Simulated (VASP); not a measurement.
# La6In5Au6 (a cell with a defect) in VASP: single point with PBE

Aim: the single point of La6In5Au6 (a cell with a defect) with PBE.

All numbers are computed with VASP 6.6.1; they aren't measurements. Logs are shortened: lines on timing, memory, paths and dates and some standing lists are left out, and cuts for length are marked.

**1. The cell of the first run**

The cell holds a defect, 17 atoms: a = 7.815 Å, b = 7.815 Å, c = 8.729 Å, α = 90.00°, β = 90.00°, γ = 120.00°.

**2. Single point, PBE**

INCAR reads:

```
ALGO     = Normal         # electronic algorithm
EDIFF    = 1E-6           # SCF threshold, eV
ENCUT    = 400            # plane-wave cutoff, eV
GGA      = PE             # functional
GGA_COMPAT= False        
ISIF     = 2              # what is computed and relaxed
ISMEAR   = 0              # smearing method
LASPH    = True           # aspherical terms in the spheres
LCHARG   = True           # write CHGCAR
LELF     = True           # ELF
LMAXMIX  = 6              # l up to which the mixer works
LREAL    = False          # projectors in reciprocal space
LVHAR    = True         
LWAVE    = False          # write WAVECAR
NBANDS   = 112            # bands
NELM     = 200            # most SCF steps
PREC     = Accurate       # precision mode
SIGMA    = 0.1            # smearing width, eV
```

KPOINTS reads:

```
k-points
0
Gamma
  2 2 2
```

POSCAR reads:

```
La6In5Au6
1.0
    7.8152513500      0.0000002000      0.0000000000
   -3.9076250000      6.7682066000      0.0000000000
    0.0000000000      0.0000000000      8.7285640000
Au In La
6 5 6
Direct
   -0.0022193715      0.0083884851      0.2278720761
    0.3393060252      0.6683169116     -0.0006719318
    0.6621943540      0.3309507230     -0.0006681511
   -0.0022316686      0.0083787337      0.7707891012
    0.3253731060      0.6691157943      0.4993282973
    0.6742013420      0.3377424775      0.4993288701
    0.2631459360      0.0036486693     -0.0006729629
    0.7372386638      0.7418031318     -0.0006684948
    0.0034737166      0.2624207717     -0.0006700988
    0.1198290971     -0.0747867277      0.4993315052
    0.0013443482      0.2439075958      0.4993324217
    0.5864712534     -0.0006335677      0.2611799604
    0.4148150128      0.4138407827      0.2619577516
   -0.0028453539      0.5844224673      0.2404777006
    0.5864668146     -0.0006329767      0.7374721661
    0.4148137371      0.4138379755      0.7367027383
   -0.0028540563      0.5844186258      0.7581842787
```

Potentials or basis: VASP PAW PBE potentials, release 64 (Au, In_d, La).

Run with:

```
> cat potpaw_PBE.64/Au/POTCAR potpaw_PBE.64/In_d/POTCAR potpaw_PBE.64/La/POTCAR > POTCAR
> mpirun -np 1 vasp_std > vasp.out
```

OUTCAR:

```text
EDIFF = 1E-6
   ENCUT = 400
   GGA = PE
   ISIF = 2
   ISMEAR = 0
   LASPH = True
   LREAL = False
   NELM = 200
   PREC = Accurate

 ion  position               nearest neighbor table
   1  0.998  0.008  0.228-  10 2.75   9 2.80   8 2.87   7 2.89  11 2.99  12 3.19  13 3.23  14 3.31

   2  0.339  0.668  0.999-   8 2.87   9 2.94   7 2.96  14 3.20  17 3.20  12 3.26  15 3.26  16 3.28
                            13 3.28
   3  0.662  0.331  0.999-   7 2.88   8 2.96   9 2.97  17 3.17  14 3.17  13 3.27  16 3.27  12 3.28
                            15 3.28
   4  0.998  0.008  0.771-  10 2.75   9 2.80   8 2.87   7 2.89  11 2.99  15 3.19  16 3.23  17 3.31

   5  0.325  0.669  0.499-  11 3.01  10 3.13  15 3.14  12 3.14  13 3.19  16 3.19  14 3.23  17 3.23

   6  0.674  0.338  0.499-  11 2.99  13 3.16  16 3.16  15 3.16  12 3.16  17 3.21  14 3.21
   7  0.263  0.004  0.999-   3 2.88   4 2.89   1 2.89   2 2.96  15 3.42  12 3.42   9 3.51   8 3.56
                            17 3.56  14 3.56  16 3.62  13 3.62
   8  0.737  0.742  0.999-   2 2.87   4 2.87   1 2.87   3 2.96  13 3.42  16 3.42   9 3.52  17 3.55
                            14 3.55   7 3.56  12 3.61  15 3.61
   9  0.003  0.262  0.999-   1 2.80   4 2.80   2 2.94   3 2.97  17 3.30  14 3.30   7 3.51   8 3.52
                            16 3.63  13 3.63  12 3.66  15 3.66
  10  0.120  0.925  0.499-   4 2.75   1 2.75  11 3.06   5 3.13  14 3.25  17 3.25
  11  0.001  0.244  0.499-   6 2.99   4 2.99   1 2.99   5 3.01  10 3.06  16 3.49  13 3.49  17 3.50
                            14 3.50  15 3.51  12 3.51
  12  0.586  0.999  0.261-   5 3.14   6 3.16   1 3.19   2 3.26   3 3.28   7 3.42  11 3.51   8 3.61
                             9 3.66
  13  0.415  0.414  0.262-   6 3.16   5 3.19   1 3.23   3 3.27   2 3.28   8 3.42  11 3.49   7 3.62
                             9 3.63
  14  0.997  0.584  0.240-   3 3.17   2 3.20   6 3.21   5 3.23  10 3.25   9 3.30   1 3.31  11 3.50
                             8 3.55   7 3.56
  15  0.586  0.999  0.737-   5 3.14   6 3.16   4 3.19   2 3.26   3 3.28   7 3.42  11 3.51   8 3.61
                             9 3.66
  16  0.415  0.414  0.737-   6 3.16   5 3.19   4 3.23   3 3.27   2 3.28   8 3.42  11 3.49   7 3.62
                             9 3.63
  17  0.997  0.584  0.758-   3 3.17   2 3.20   6 3.21   5 3.23  10 3.25   9 3.30   4 3.31  11 3.50
                             8 3.55   7 3.56

  LATTYP: Found a hexagonal cell.
 ALAT       =     7.8152513500
 C/A-ratio  =     1.1168628633

  Lattice vectors:

 A1 = (   7.8152513500,   0.0000002000,   0.0000000000)
 A2 = (  -3.9076250000,   6.7682066000,   0.0000000000)
 A3 = (   0.0000000000,   0.0000000000,   8.7285640000)

Analysis of symmetry for initial positions (statically):
=====================================================================
 Subroutine PRICEL returns:
 Original cell was already a primitive cell.

 Routine SETGRP: Setting up the symmetry group for a
 hexagonal supercell.

 Subroutine GETGRP returns: Found  1 space group operations
 (whereof  1 operations were pure point group operations)
 out of a pool of 24 trial point group operations.

The static configuration has the point symmetry C_1 .

Analysis of symmetry for dynamics (positions and initial velocities):
=====================================================================
 Subroutine PRICEL returns:
 Original cell was already a primitive cell.

 Routine SETGRP: Setting up the symmetry group for a
 hexagonal supercell.

 Subroutine GETGRP returns: Found  1 space group operations
 (whereof  1 operations were pure point group operations)
 out of a pool of 24 trial point group operations.

The dynamic configuration has the point symmetry C_1 .

 Subroutine INISYM returns: Found  1 space group operations
 (whereof  1 operations are pure point group operations),
 and found     1 'primitive' translations

----------------------------------------------------------------------------------------

                                     Primitive cell

  volume of cell :     461.6995

  direct lattice vectors                    reciprocal lattice vectors
     7.815251350  0.000000200  0.000000000     0.127954936  0.073874800  0.000000000
    -3.907625000  6.768206600  0.000000000    -0.000000004  0.147749625  0.000000000
     0.000000000  0.000000000  8.728564000     0.000000000  0.000000000  0.114566382

  length of vectors
     7.815251350  7.815251354  8.728564000     0.147749625  0.147749625  0.114566382

  position of ions in fractional coordinates (direct lattice)
     0.997780629  0.008388485  0.227872076
     0.339306025  0.668316912  0.999328068
     0.662194354  0.330950723  0.999331849
     0.997768331  0.008378734  0.770789101
     0.325373106  0.669115794  0.499328297
     0.674201342  0.337742478  0.499328870
[... 9 lines left out ...]
     0.414813737  0.413837976  0.736702738
     0.997145944  0.584418626  0.758184279

  ion indices of the primitive-cell ions
   primitive index   ion index
                 1           1
                 2           2
                 3           3
                 4           4
                 5           5
                 6           6
[... 9 lines left out ...]
                16          16
                17          17

----------------------------------------------------------------------------------------

 KPOINTS: k-points

Automatic generation of k-mesh.
 Grid dimensions read from file:
 generate k-points for:    2    2    2

 Generating k-lattice:

  Cartesian coordinates                     Fractional coordinates (reciprocal lattice)
     0.063977468  0.036937400  0.000000000     0.500000000  0.000000000  0.000000000
    -0.000000002  0.073874812  0.000000000     0.000000000  0.500000000  0.000000000
     0.000000000  0.000000000  0.057283191     0.000000000  0.000000000  0.500000000

  Length of vectors
     0.073874812  0.073874812  0.057283191

  Shift w.r.t. Gamma in fractional coordinates (k-lattice)
     0.000000000  0.000000000  0.000000000

 Subroutine IBZKPT returns following result:
 ===========================================

 Found      8 irreducible k-points:

 Following reciprocal coordinates:
            Coordinates               Weight
  0.000000  0.000000  0.000000      1.000000
  0.500000  0.000000  0.000000      1.000000
  0.000000  0.500000  0.000000      1.000000
  0.500000  0.500000  0.000000      1.000000
  0.000000  0.000000  0.500000      1.000000
  0.500000  0.000000  0.500000      1.000000
  0.000000  0.500000  0.500000      1.000000
  0.500000  0.500000  0.500000      1.000000
   k-points           NKPTS =      8   k-points in BZ     NKDIM =      8   number of bands    NBANDS=    112
   number of dos      NEDOS =    301   number of ions     NIONS =     17
   total plane-waves  NPLWV = 174960
   dimension x,y,z NGX =    54 NGY =   54 NGZ =   60
   dimension x,y,z NGXF=   108 NGYF=  108 NGZF=  120
   ions per type =               6   5   6
   NGX,Y,Z   is equivalent  to a cutoff of  11.49, 11.49, 11.43 a.u.
   NGXF,Y,Z  is equivalent  to a cutoff of  22.97, 22.97, 22.86 a.u.
 SYSTEM =  unknown system
   PREC   = accura    normal or accurate (medium, high low for compatibility)
   ISTART =      0    job   : 0-new  1-cont  2-samecut
   ICHARG =      2    charge: 1-file 2-atom 10-const
   ISPIN  =      1    spin polarized calculation?
   LNONCOLLINEAR =      F non collinear calculations
   LSORBIT =      F    spin-orbit coupling
   LASPH  =      T    aspherical Exc in radial PAW
   ENCUT  =  400.0 eV  29.40 Ry    5.42 a.u.  12.74 12.74 14.23*2*pi/ulx,y,z
   NELM   =    200;   NELMIN=  2; NELMDL= -5     # of ELM steps
   EDIFF  = 0.1E-05   stopping-criterion for ELM
   LREAL  =      F    real-space projection
   EDIFFG = 0.1E-04   stopping-criterion for IOM
   NSW    =      0    number of steps for IOM
   IBRION =     -1    ionic relax: 0-MD 1-quasi-New 2-CG
   NFREE  =      0    steps in history (QN), initial steepest desc. (CG)
   ISIF   =      2    stress and relaxation
   ISYM   =      2    0-nonsym 1-usesym 2-fastsym
   POTIM  = 0.5000    time-step for ionic-motion
   TEBEG  =    0.0;   TEEND  =   0.0 temperature during run
   PSTRESS=    0.0 pullay stress
   NELECT =     197.0000    total number of electrons
   NUPDOWN=      -1.0000    fix difference up-down
   EMIN   =  10.00;   EMAX   =-10.00  energy-range for DOS
   EFERMI =   0.00;   METHOD = LEGACY
   ISMEAR =     0;   SIGMA  =   0.10  broadening in eV -4-tet -1-fermi 0-gaus
   EFERMI_NEDOS =   21; number of points for ismear=-14 and -15
   IALGO  =     38    algorithm
   IMIX   =      4    mixing-type and parameters
     AMIX     =   0.40;   BMIX     =  1.00
     AMIX_MAG =   1.60;   BMIX_MAG =  1.00
  volume/ion in A,a.u.               =      27.16       183.28
  Fermi-wavevector in a.u.,A,eV,Ry     =   1.232472  2.329035 20.667081  1.518988
  Thomas-Fermi vector in A             =   2.367241
   LORBIT       =      0    0 simple, 1 ext, 2 COOP (PROOUT), +10 PAW based schemes
   GGA     = PE    functional components
   LHFCALC =     F    Hartree Fock is set to
   AEXX    =    0.0000 exact exchange contribution
   IVDW    =     0    specifies the selected vdW correction
   LEPSILON=     F    determine dielectric tensor
   LRPA    =     F    only Hartree local field effects (RPA)
 non-spin polarized calculation
 Gauss-broadening in eV      SIGMA  =   0.10
  energy-cutoff  :      400.00
  volume of cell :      461.70
 maximum number of plane-waves:      8410
 NGX is ok and might be reduce to    54
   NGX = 25   NGY = 25   NGZ = 29

 number of electron     196.9999970 magnetization

 Free energy of the ion-electron system (eV)
  ---------------------------------------------------
  ext. energy  EPLUGINS =         0.00000000
  ---------------------------------------------------
  free energy    TOTEN  =       -73.06062996 eV

  energy without entropy =      -72.99009767  energy(sigma->0) =      -73.02536382

 E-fermi :   8.0412     XC(G=0): -10.3472

 val. band max:        8.0373532897   @ k =   0.5000   0.5000   0.0000
 cond. band min:       8.0476678852   @ k =   0.0000   0.5000   0.0000
 fundamental gap:      0.0103145955
 Fermi energy:         8.0412180062

 k-point     1 :       0.0000    0.0000    0.0000
  band No.  band energies     occupation
      1     -25.0328      2.00000
      2     -25.0193      2.00000
      3     -24.9923      2.00000
      4     -24.9805      2.00000
      5     -24.8786      2.00000
      6     -24.8669      2.00000
[... 102 lines left out ...]
    109       9.3697      0.00000
    110       9.3826      0.00000

 k-point     2 :       0.5000    0.0000    0.0000
  band No.  band energies     occupation
      1     -25.0308      2.00000
      2     -25.0178      2.00000
      3     -24.9920      2.00000
      4     -24.9802      2.00000
      5     -24.8810      2.00000
      6     -24.8689      2.00000
[... 670 lines left out ...]
 k-point     8 :       0.5000    0.5000    0.5000
  band No.  band energies     occupation
      1     -25.0244      2.00000
      2     -25.0178      2.00000
      3     -24.9938      2.00000
      4     -24.9868      2.00000
      5     -24.8764      2.00000
      6     -24.8714      2.00000
[... 102 lines left out ...]
    109       9.3298      0.00000
    110       9.3654      0.00000
 [bands above 110 left out]

------------------------ aborting loop because EDIFF is reached ----------------------------------------

  FORCE on cell =-STRESS in cart. coord.  units (eV):
  Direction    XX          YY          ZZ          XY          YZ          ZX
  --------------------------------------------------------------------------------------
  -------------------------------------------------------------------------------------
  Total        1.8115182      2.2827142     -0.0713555     -1.1124810      0.0001722     -0.0002949
  in kB        6.2862827      7.9214147     -0.2476158     -3.8605025      0.0005977     -0.0010235
  external PRESSURE =       4.6533605 kB  Pullay stress =       0.0000000 kB

 VOLUME and BASIS-vectors are now :
 -----------------------------------------------------------------------------
  energy-cutoff  :      400.00
  volume of cell :      461.70
      direct lattice vectors                 reciprocal lattice vectors
     7.815251350  0.000000200  0.000000000     0.127954936  0.073874800  0.000000000
    -3.907625000  6.768206600  0.000000000    -0.000000004  0.147749625  0.000000000
     0.000000000  0.000000000  8.728564000     0.000000000  0.000000000  0.114566382

 POSITION                                       TOTAL-FORCE (eV/Angst)
 -----------------------------------------------------------------------------------
      7.76513      0.05678      1.98900        -0.038264     -0.022362      0.052607
      0.04023      4.52331      8.72270        -0.043531     -0.023291      0.000047
      3.88198      2.23994      8.72273        -0.019380     -0.007459      0.000047
      7.76507      0.05671      6.72788        -0.038236     -0.022244     -0.052413
     -0.07178      4.52871      4.35842        -0.017882     -0.000723      0.000179
      3.94928      2.28591      4.35842        -0.042726     -0.064342      0.000095
[... 9 lines left out ...]
      1.62475      2.80094      6.43036        -0.032522     -0.026354      0.006655
      5.50926      3.95547      6.61786        -0.050284     -0.008129     -0.018927
 -----------------------------------------------------------------------------------
    total drift:                               -0.001443     -0.001491     -0.001826

  FREE ENERGIE OF THE ION-ELECTRON SYSTEM (eV)
  ---------------------------------------------------
  free  energy   TOTEN  =       -73.0606299564 eV

  energy  without entropy=      -72.9900976738  energy(sigma->0) =      -73.02536382
```

It took 16 min on 1 thread of Intel Xeon 8259CL, shared host; peak memory 0.53 GiB.

Results:

```yaml
Free_energy: -73.0606 eV
Pressure: 0.5 GPa
Largest_force: 0.621 eV/Å
Band_gap_on_the_k_mesh: zero (an odd number of electrons rules out a gap without spin polarisation)
```

Forces on the atoms (eV/Å):
```
Au  -0.038 -0.022  0.053
Au  -0.044 -0.023  0.000
Au  -0.019 -0.007  0.000
Au  -0.038 -0.022 -0.052
Au  -0.018 -0.001  0.000
Au  -0.043 -0.064  0.000
In  -0.028 -0.012  0.000
In  -0.044 -0.012  0.000
In  -0.009 -0.019  0.000
In   0.516  0.345  0.000
In  -0.007 -0.038  0.000
La  -0.032 -0.027 -0.013
La  -0.033 -0.027 -0.006
La  -0.050 -0.008  0.019
La  -0.032 -0.027  0.013
La  -0.033 -0.026  0.007
La  -0.050 -0.008 -0.019
```

Levels at points of the mesh, in eV from the Fermi level:
| k point | band 96 | band 97 | band 98 | band 99 | band 100 | band 101 | band 102 | band 103 |
| --- | --- | --- | --- | --- | --- | --- | --- | --- |
| (0.00, 0.00, 0.00) | -0.30 | 0.05 | 0.18 | 0.42 | 0.57 | 0.60 | 0.62 | 0.68 |
| (0.50, 0.00, 0.00) | -0.32 | -0.21 | -0.13 | 0.05 | 0.14 | 0.28 | 0.44 | 0.61 |
| (0.00, 0.50, 0.00) | -0.43 | -0.29 | -0.16 | -0.16 | 0.01 | 0.42 | 0.49 | 0.59 |
| (0.50, 0.50, 0.00) | -0.51 | -0.35 | -0.18 | 0.00 | 0.00 | 0.44 | 0.53 | 0.58 |
| (0.00, 0.00, 0.50) | -0.38 | -0.32 | -0.15 | -0.05 | -0.02 | 0.44 | 0.56 | 0.64 |
| (0.50, 0.00, 0.50) | -0.42 | -0.30 | -0.25 | -0.12 | 0.11 | 0.19 | 0.30 | 0.66 |
| (0.00, 0.50, 0.50) | -0.40 | -0.35 | -0.07 | -0.07 | 0.16 | 0.24 | 0.26 | 0.46 |
| (0.50, 0.50, 0.50) | -0.40 | -0.36 | -0.08 | 0.09 | 0.15 | 0.26 | 0.40 | 0.47 |

Caveat: the k points lie up to 0.46 Å⁻¹ apart, too coarse for converged energies and pressures of a metal; spin-orbit coupling is left out, which moves the levels of the heavy elements.
